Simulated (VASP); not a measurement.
# La3Zr (Pm-3m) in VASP: reference runs

Reference runs on La3Zr: the cell as given and a disturbed copy.

Program: VASP 6.6.1. These are calculated values, not measurements. Logs are shortened: lines on timing, memory, paths and dates and some standing lists are left out, and cuts for length are marked.

### Step 1. Starting point

Symmetry: Pm-3m, No. 221, cubic system. Conventional cell: a = 5.073 Å, b = 5.073 Å, c = 5.073 Å, α = 90.00°, β = 90.00°, γ = 90.00°. La (site symmetry 4/mmm) has 8 La at 3.59 Å and 4 Zr at 3.59 Å as nearest neighbours. Zr (site symmetry m-3m) is surrounded by 12 La at 3.59 Å.

The cell comes from a database or a generator and needn't be the stable form of this composition.

### Step 2. Single point, PBE

INCAR reads:

```
  PREC = Accurate
  ENCUT = 520
  EDIFF = 1E-7
  ISMEAR = -1
  SIGMA = 0.05
  LREAL = False
  LASPH = True
  NELM = 100
  ALGO = Normal
  ISIF = 2
  LWAVE = False
  LCHARG = False
  GGA = PE
  NBANDS = 30
```

KPOINTS reads:

```
Automatic mesh
0
Gamma
  5 5 5
```

POSCAR reads:

```
La3Zr
1.0
    5.0726737400      0.0000000000      0.0000000000
    0.0000000000      5.0726737400      0.0000000000
    0.0000000000      0.0000000000      5.0726737400
La Zr
3 1
Direct
    0.5000000000      0.5000000000      0.0000000000
    0.5000000000      0.0000000000      0.5000000000
    0.0000000000      0.5000000000      0.5000000000
    0.0000000000      0.0000000000      0.0000000000
```

Potentials or basis: VASP PAW PBE potentials, release 64 (La, Zr_sv).

The run is started by

```
> cat potpaw_PBE.64/La/POTCAR potpaw_PBE.64/Zr_sv/POTCAR > POTCAR
> mpirun -np 1 vasp_std > vasp.out
```

OUTCAR:

```text
PREC = Accurate
   ENCUT = 520
   EDIFF = 1E-7
   ISMEAR = -1
   LREAL = False
   LASPH = True
   NELM = 100
   ISIF = 2
   GGA = PE

 ion  position               nearest neighbor table
   1  0.500  0.500  0.000-   2 3.59   3 3.59   4 3.59   2 3.59   3 3.59   2 3.59   4 3.59   2 3.59
                             3 3.59   4 3.59   3 3.59   4 3.59
   2  0.500  0.000  0.500-   1 3.59   3 3.59   4 3.59   1 3.59   4 3.59   1 3.59   3 3.59   1 3.59
                             3 3.59   4 3.59   4 3.59   3 3.59
   3  0.000  0.500  0.500-   1 3.59   2 3.59   4 3.59   1 3.59   4 3.59   2 3.59   4 3.59   4 3.59
                             1 3.59   2 3.59   1 3.59   2 3.59
   4  0.000  0.000  0.000-   1 3.59   2 3.59   3 3.59   2 3.59   3 3.59   1 3.59   3 3.59   3 3.59
                             1 3.59   2 3.59   2 3.59   1 3.59

  LATTYP: Found a simple cubic cell.
 ALAT       =     5.0726737400

  Lattice vectors:

 A1 = (   5.0726737400,   0.0000000000,   0.0000000000)
 A2 = (   0.0000000000,   5.0726737400,   0.0000000000)
 A3 = (   0.0000000000,   0.0000000000,   5.0726737400)

Analysis of symmetry for initial positions (statically):
=====================================================================
 Subroutine PRICEL returns:
 Original cell was already a primitive cell.

 Routine SETGRP: Setting up the symmetry group for a
 simple cubic supercell.

 Subroutine GETGRP returns: Found 48 space group operations
 (whereof 48 operations were pure point group operations)
 out of a pool of 48 trial point group operations.

The static configuration has the point symmetry O_h .

Analysis of symmetry for dynamics (positions and initial velocities):
=====================================================================
 Subroutine PRICEL returns:
 Original cell was already a primitive cell.

 Routine SETGRP: Setting up the symmetry group for a
 simple cubic supercell.

 Subroutine GETGRP returns: Found 48 space group operations
 (whereof 48 operations were pure point group operations)
 out of a pool of 48 trial point group operations.

The dynamic configuration has the point symmetry O_h .

 Subroutine INISYM returns: Found 48 space group operations
 (whereof 48 operations are pure point group operations),
 and found     1 'primitive' translations

----------------------------------------------------------------------------------------

                                     Primitive cell
[... 79 lines left out ...]
   NELM   =    100;   NELMIN=  2; NELMDL= -5     # of ELM steps
   EDIFF  = 0.1E-06   stopping-criterion for ELM
   LREAL  =      F    real-space projection
   EDIFFG = 0.1E-05   stopping-criterion for IOM
   NSW    =      0    number of steps for IOM
   IBRION =     -1    ionic relax: 0-MD 1-quasi-New 2-CG
   NFREE  =      0    steps in history (QN), initial steepest desc. (CG)
   ISIF   =      2    stress and relaxation
   ISYM   =      2    0-nonsym 1-usesym 2-fastsym
   POTIM  = 0.5000    time-step for ionic-motion
   TEBEG  =    0.0;   TEEND  =   0.0 temperature during run
   PSTRESS=    0.0 pullay stress
   NELECT =      45.0000    total number of electrons
   NUPDOWN=      -1.0000    fix difference up-down
   EMIN   =  10.00;   EMAX   =-10.00  energy-range for DOS
   EFERMI =   0.00;   METHOD = LEGACY
   ISMEAR =    -1;   SIGMA  =   0.05  broadening in eV -4-tet -1-fermi 0-gaus
   EFERMI_NEDOS =   21; number of points for ismear=-14 and -15
   IALGO  =     38    algorithm
   IMIX   =      4    mixing-type and parameters
     AMIX     =   0.40;   BMIX     =  1.00
     AMIX_MAG =   1.60;   BMIX_MAG =  1.00
  volume/ion in A,a.u.               =      32.63       220.22
  Fermi-wavevector in a.u.,A,eV,Ry     =   1.147912  2.169240 17.928435  1.317703
  Thomas-Fermi vector in A             =   2.284590
   LORBIT       =      0    0 simple, 1 ext, 2 COOP (PROOUT), +10 PAW based schemes
   GGA     = PE    functional components
   LHFCALC =     F    Hartree Fock is set to
   AEXX    =    0.0000 exact exchange contribution
   IVDW    =     0    specifies the selected vdW correction
   LEPSILON=     F    determine dielectric tensor
   LRPA    =     F    only Hartree local field effects (RPA)
 non-spin polarized calculation
  energy-cutoff  :      520.00
  volume of cell :      130.53
 maximum number of plane-waves:      3541
 NGX is ok and might be reduce to    40
   NGX = 19   NGY = 19   NGZ = 19

 number of electron      44.9999996 magnetization

 Free energy of the ion-electron system (eV)
  ---------------------------------------------------
  ext. energy  EPLUGINS =         0.00000000
  ---------------------------------------------------
  free energy    TOTEN  =       -22.59129900 eV

  energy without entropy =      -22.54397151  energy(sigma->0) =      -22.56763526

 E-fermi :   8.2734     XC(G=0):  -9.9803

 val. band max:        8.2552817131   @ k =   0.4000   0.4000   0.0000
 cond. band min:       8.3132300866   @ k =   0.4000   0.2000   0.0000
 fundamental gap:      0.0579483735
 Fermi energy:         8.2733922726

 k-point     1 :       0.0000    0.0000    0.0000
  band No.  band energies     occupation
      1     -40.8591      2.00000
      2     -24.3238      2.00000
      3     -24.0029      2.00000
      4     -24.0029      2.00000
      5     -18.8676      2.00000
      6     -18.8676      2.00000
[... 319 lines left out ...]
     29       9.8990      0.00000
     30       9.9400      0.00000

------------------------ aborting loop because EDIFF is reached ----------------------------------------

  FORCE on cell =-STRESS in cart. coord.  units (eV):
  Direction    XX          YY          ZZ          XY          YZ          ZX
  --------------------------------------------------------------------------------------
  -------------------------------------------------------------------------------------
  Total       -0.1312849     -0.1312849     -0.1312849      0.0000000     -0.0000000     -0.0000000
  in kB       -1.6114420     -1.6114420     -1.6114420      0.0000000     -0.0000000     -0.0000000
  external PRESSURE =      -1.6114420 kB  Pullay stress =       0.0000000 kB

 VOLUME and BASIS-vectors are now :
 -----------------------------------------------------------------------------
  energy-cutoff  :      520.00
  volume of cell :      130.53
      direct lattice vectors                 reciprocal lattice vectors
     5.072673740  0.000000000  0.000000000     0.197134697  0.000000000  0.000000000
     0.000000000  5.072673740  0.000000000     0.000000000  0.197134697  0.000000000
     0.000000000  0.000000000  5.072673740     0.000000000  0.000000000  0.197134697

 POSITION                                       TOTAL-FORCE (eV/Angst)
 -----------------------------------------------------------------------------------
      2.53634      2.53634      0.00000         0.000000      0.000000      0.000000
      2.53634      0.00000      2.53634         0.000000      0.000000      0.000000
      0.00000      2.53634      2.53634         0.000000      0.000000      0.000000
      0.00000      0.00000      0.00000         0.000000      0.000000      0.000000
 -----------------------------------------------------------------------------------
    total drift:                                0.000000     -0.000000     -0.000000

  FREE ENERGIE OF THE ION-ELECTRON SYSTEM (eV)
  ---------------------------------------------------
  free  energy   TOTEN  =       -22.5912990032 eV

  energy  without entropy=      -22.5439715142  energy(sigma->0) =      -22.56763526
```

OSZICAR:

```text
N       E                     dE             d eps       ncg     rms          rms(c)
DAV:   1     0.617587485624E+03    0.61759E+03   -0.15870E+04   600   0.205E+03
DAV:   2     0.101013474184E+03   -0.51657E+03   -0.50515E+03   864   0.410E+02
DAV:   3    -0.727411144916E+01   -0.10829E+03   -0.10596E+03   966   0.219E+02
DAV:   4    -0.223272941836E+02   -0.15053E+02   -0.14512E+02  1128   0.817E+01
DAV:   5    -0.246576597915E+02   -0.23304E+01   -0.22330E+01  1184   0.349E+01    0.906E+00
DAV:   6    -0.231142208923E+02    0.15434E+01   -0.30868E+01  1120   0.209E+01    0.543E+00
DAV:   7    -0.226293563832E+02    0.48486E+00   -0.12337E+01  1144   0.160E+01    0.330E+00
DAV:   8    -0.225809625034E+02    0.48394E-01   -0.10472E+00  1128   0.597E+00    0.117E+00
DAV:   9    -0.225883205993E+02   -0.73581E-02   -0.11275E-01  1136   0.235E+00    0.515E-01
DAV:  10    -0.225911097386E+02   -0.27891E-02   -0.13806E-02  1144   0.803E-01    0.201E-01
DAV:  11    -0.225913654653E+02   -0.25573E-03   -0.56538E-03  1168   0.397E-01    0.899E-02
DAV:  12    -0.225912977274E+02    0.67738E-04   -0.92844E-04  1176   0.156E-01    0.300E-02
DAV:  13    -0.225913007933E+02   -0.30659E-05   -0.80620E-05  1144   0.638E-02    0.130E-02
DAV:  14    -0.225912997270E+02    0.10663E-05   -0.12966E-05  1160   0.230E-02    0.373E-03
DAV:  15    -0.225912993271E+02    0.39989E-06   -0.14389E-06   960   0.752E-03    0.182E-03
DAV:  16    -0.225912991180E+02    0.20909E-06   -0.33089E-07   696   0.426E-03    0.565E-04
DAV:  17    -0.225912989992E+02    0.11881E-06   -0.27317E-08   504   0.336E-03    0.264E-04
DAV:  18    -0.225912990032E+02   -0.39645E-08   -0.18777E-08   504   0.253E-03
   1 F= -.22591299E+02 E0= -.22567635E+02  d E =-.473275E-01
```

Run time: 63 s. Hardware: 1 thread of Intel Xeon Platinum 8488C (Sapphire Rapids), shared host; peak memory 0.25 GiB.

Results:

```
Free energy            : -22.5913 eV
Pressure               : -0.2 GPa
Band gap on the k mesh : none (metal or under the smearing width)
```

### Step 3. Single point, PBE (atoms moved at random, drawn with an rms of 0.05 Å)

INCAR reads:

```
ALGO = Normal ; EDIFF = 1E-7
ENCUT = 520 ; GGA = PE
ISIF = 2 ; ISMEAR = -1
LASPH = T ; LCHARG = F
LREAL = F ; LWAVE = F
NBANDS = 30 ; NELM = 100
PREC = Accurate ; SIGMA = 0.05
```

KPOINTS reads:

```
k-points
0
Gamma
  5 5 5
```

POSCAR reads:

```
La3Zr
1.0
    5.0726737400      0.0000000000      0.0000000000
    0.0000000000      5.0726737400      0.0000000000
    0.0000000000      0.0000000000      5.0726737400
La Zr
3 1
Direct
    0.4940520000      0.5073320000      0.0054100000
    0.5049290000     -0.0042220000      0.5065010000
    0.0086600000      0.4975170000      0.4993540000
    0.0030070000      0.0019600000     -0.0105510000
```

Potentials or basis: VASP PAW PBE potentials, release 64 (La, Zr_sv).

The run is started by

```
> cat potpaw_PBE.64/La/POTCAR potpaw_PBE.64/Zr_sv/POTCAR > POTCAR
> mpirun -np 1 vasp_std > vasp.out
```

OUTCAR:

```text
EDIFF = 1E-7
   ENCUT = 520
   GGA = PE
   ISIF = 2
   ISMEAR = -1
   LASPH = T
   LREAL = F
   NELM = 100
   PREC = Accurate

 ion  position               nearest neighbor table
   1  0.494  0.507  0.005-   3 3.51   4 3.54   2 3.54   2 3.55   3 3.56   4 3.58   4 3.60   3 3.62
                             2 3.63   2 3.63   4 3.64   3 3.66
   2  0.505  0.996  0.507-   4 3.52   4 3.53   1 3.54   1 3.55   3 3.57   3 3.58   3 3.59   3 3.61
                             1 3.63   1 3.63   4 3.64   4 3.66
   3  0.009  0.498  0.499-   1 3.51   4 3.54   1 3.56   2 3.57   4 3.57   2 3.58   2 3.59   2 3.61
                             4 3.61   1 3.62   4 3.64   1 3.66
   4  0.003  0.002  0.989-   2 3.52   2 3.53   3 3.54   1 3.54   3 3.57   1 3.58   1 3.60   3 3.61
                             3 3.64   1 3.64   2 3.64   2 3.66

  LATTYP: Found a simple cubic cell.
 ALAT       =     5.0726737400

  Lattice vectors:

 A1 = (   5.0726737400,   0.0000000000,   0.0000000000)
 A2 = (   0.0000000000,   5.0726737400,   0.0000000000)
 A3 = (   0.0000000000,   0.0000000000,   5.0726737400)

Analysis of symmetry for initial positions (statically):
=====================================================================
[... 180 lines left out ...]
 cond. band min:       8.2899067685   @ k =   0.2000   0.4000   0.0000
 fundamental gap:      0.0291064660
 Fermi energy:         8.2675874673

 k-point     1 :       0.0000    0.0000    0.0000
  band No.  band energies     occupation
      1     -40.8571      2.00000
      2     -24.3266      2.00000
      3     -24.0038      2.00000
      4     -24.0034      2.00000
      5     -18.8673      2.00000
      6     -18.8668      2.00000
[... 781 lines left out ...]
     29       9.8403      0.00000
     30       9.9996      0.00000

 [... further k-points ...]

------------------------ aborting loop because EDIFF is reached ----------------------------------------

  FORCE on cell =-STRESS in cart. coord.  units (eV):
  Direction    XX          YY          ZZ          XY          YZ          ZX
  --------------------------------------------------------------------------------------
  -------------------------------------------------------------------------------------
  Total       -0.0953513     -0.1241495     -0.1037333     -0.0282362     -0.0088704      0.0068771
  in kB       -1.1703790     -1.5238585     -1.2732626     -0.3465816     -0.1088788      0.0844127
  external PRESSURE =      -1.3225000 kB  Pullay stress =       0.0000000 kB

 VOLUME and BASIS-vectors are now :
 -----------------------------------------------------------------------------
  energy-cutoff  :      520.00
  volume of cell :      130.53
      direct lattice vectors                 reciprocal lattice vectors
     5.072673740  0.000000000  0.000000000     0.197134697  0.000000000  0.000000000
     0.000000000  5.072673740  0.000000000     0.000000000  0.197134697  0.000000000
     0.000000000  0.000000000  5.072673740     0.000000000  0.000000000  0.197134697

 POSITION                                       TOTAL-FORCE (eV/Angst)
 -----------------------------------------------------------------------------------
      2.50616      2.57353      0.02744         0.178784     -0.132043     -0.094761
      2.56134      5.05126      2.56931         0.005985      0.125015     -0.115345
      0.04393      2.52374      2.53306        -0.163616      0.023275     -0.003810
      0.01525      0.00994      5.01915        -0.021153     -0.016248      0.213916
 -----------------------------------------------------------------------------------
    total drift:                               -0.000123     -0.001337     -0.000594

  FREE ENERGIE OF THE ION-ELECTRON SYSTEM (eV)
  ---------------------------------------------------
  free  energy   TOTEN  =       -22.5719146709 eV

  energy  without entropy=      -22.5222330472  energy(sigma->0) =      -22.54707386
```

OSZICAR:

```text
N       E                     dE             d eps       ncg     rms          rms(c)
DAV:   1     0.616190698109E+03    0.61619E+03   -0.16192E+04  3780   0.211E+03
DAV:   2     0.100383301866E+03   -0.51581E+03   -0.50373E+03  5316   0.406E+02
DAV:   3    -0.724193838765E+01   -0.10763E+03   -0.10498E+03  6026   0.218E+02
DAV:   4    -0.222150480580E+02   -0.14973E+02   -0.14402E+02  7098   0.827E+01
DAV:   5    -0.246357582080E+02   -0.24207E+01   -0.23498E+01  7504   0.351E+01    0.912E+00
DAV:   6    -0.231084073077E+02    0.15274E+01   -0.31409E+01  7168   0.212E+01    0.555E+00
DAV:   7    -0.226146189463E+02    0.49379E+00   -0.12985E+01  7072   0.168E+01    0.335E+00
DAV:   8    -0.225585030849E+02    0.56116E-01   -0.10118E+00  7064   0.603E+00    0.125E+00
DAV:   9    -0.225697616167E+02   -0.11259E-01   -0.10403E-01  7184   0.224E+00    0.556E-01
DAV:  10    -0.225715613217E+02   -0.17997E-02   -0.17729E-02  6872   0.819E-01    0.225E-01
DAV:  11    -0.225719711847E+02   -0.40986E-03   -0.54996E-03  7384   0.464E-01    0.864E-02
DAV:  12    -0.225719039724E+02    0.67212E-04   -0.73234E-04  7376   0.137E-01    0.327E-02
DAV:  13    -0.225719165584E+02   -0.12586E-04   -0.79437E-05  7032   0.675E-02    0.162E-02
DAV:  14    -0.225719150291E+02    0.15293E-05   -0.12665E-05  7472   0.234E-02    0.458E-03
DAV:  15    -0.225719147379E+02    0.29118E-06   -0.24787E-06  6056   0.800E-03    0.179E-03
DAV:  16    -0.225719146709E+02    0.67042E-07   -0.18156E-07  3736   0.494E-03
   1 F= -.22571915E+02 E0= -.22547074E+02  d E =-.496816E-01
```

stdout:

```text
POSCAR found type information on POSCAR LaZr
 POSCAR found :  2 types and       4 ions
 scaLAPACK will be used
 LDA part: xc-table for (Slater+PW92), standard interpolation
 POSCAR, INCAR and KPOINTS ok, starting setup
 FFT: planning ... GRIDC
 FFT: planning ... GRID_SOFT
 FFT: planning ... GRID
 WAVECAR not read
 entering main loop
```

Run time: 5.4 min. Hardware: 1 thread of Intel Xeon Platinum 8488C (Sapphire Rapids), shared host; peak memory 0.41 GiB.

What came out:

```
Free energy            : -22.5719 eV
Pressure               : -0.1 GPa
Largest force          : 0.242 eV/Å
Band gap on the k mesh : none (metal or under the smearing width)
```

Forces on the atoms (eV/Å):
```
La   0.179 -0.132 -0.095
La   0.006  0.125 -0.115
La  -0.164  0.023 -0.004
Zr  -0.021 -0.016  0.214
```

Levels at points of the mesh, in eV from the Fermi level:
```tsv
k point	band 20	band 21	band 22	band 23	band 24	band 25	band 26	band 27
(0.00, 0.00, 0.00)	-2.00	-1.55	-1.55	-1.54	1.31	1.32	1.33	1.71
```
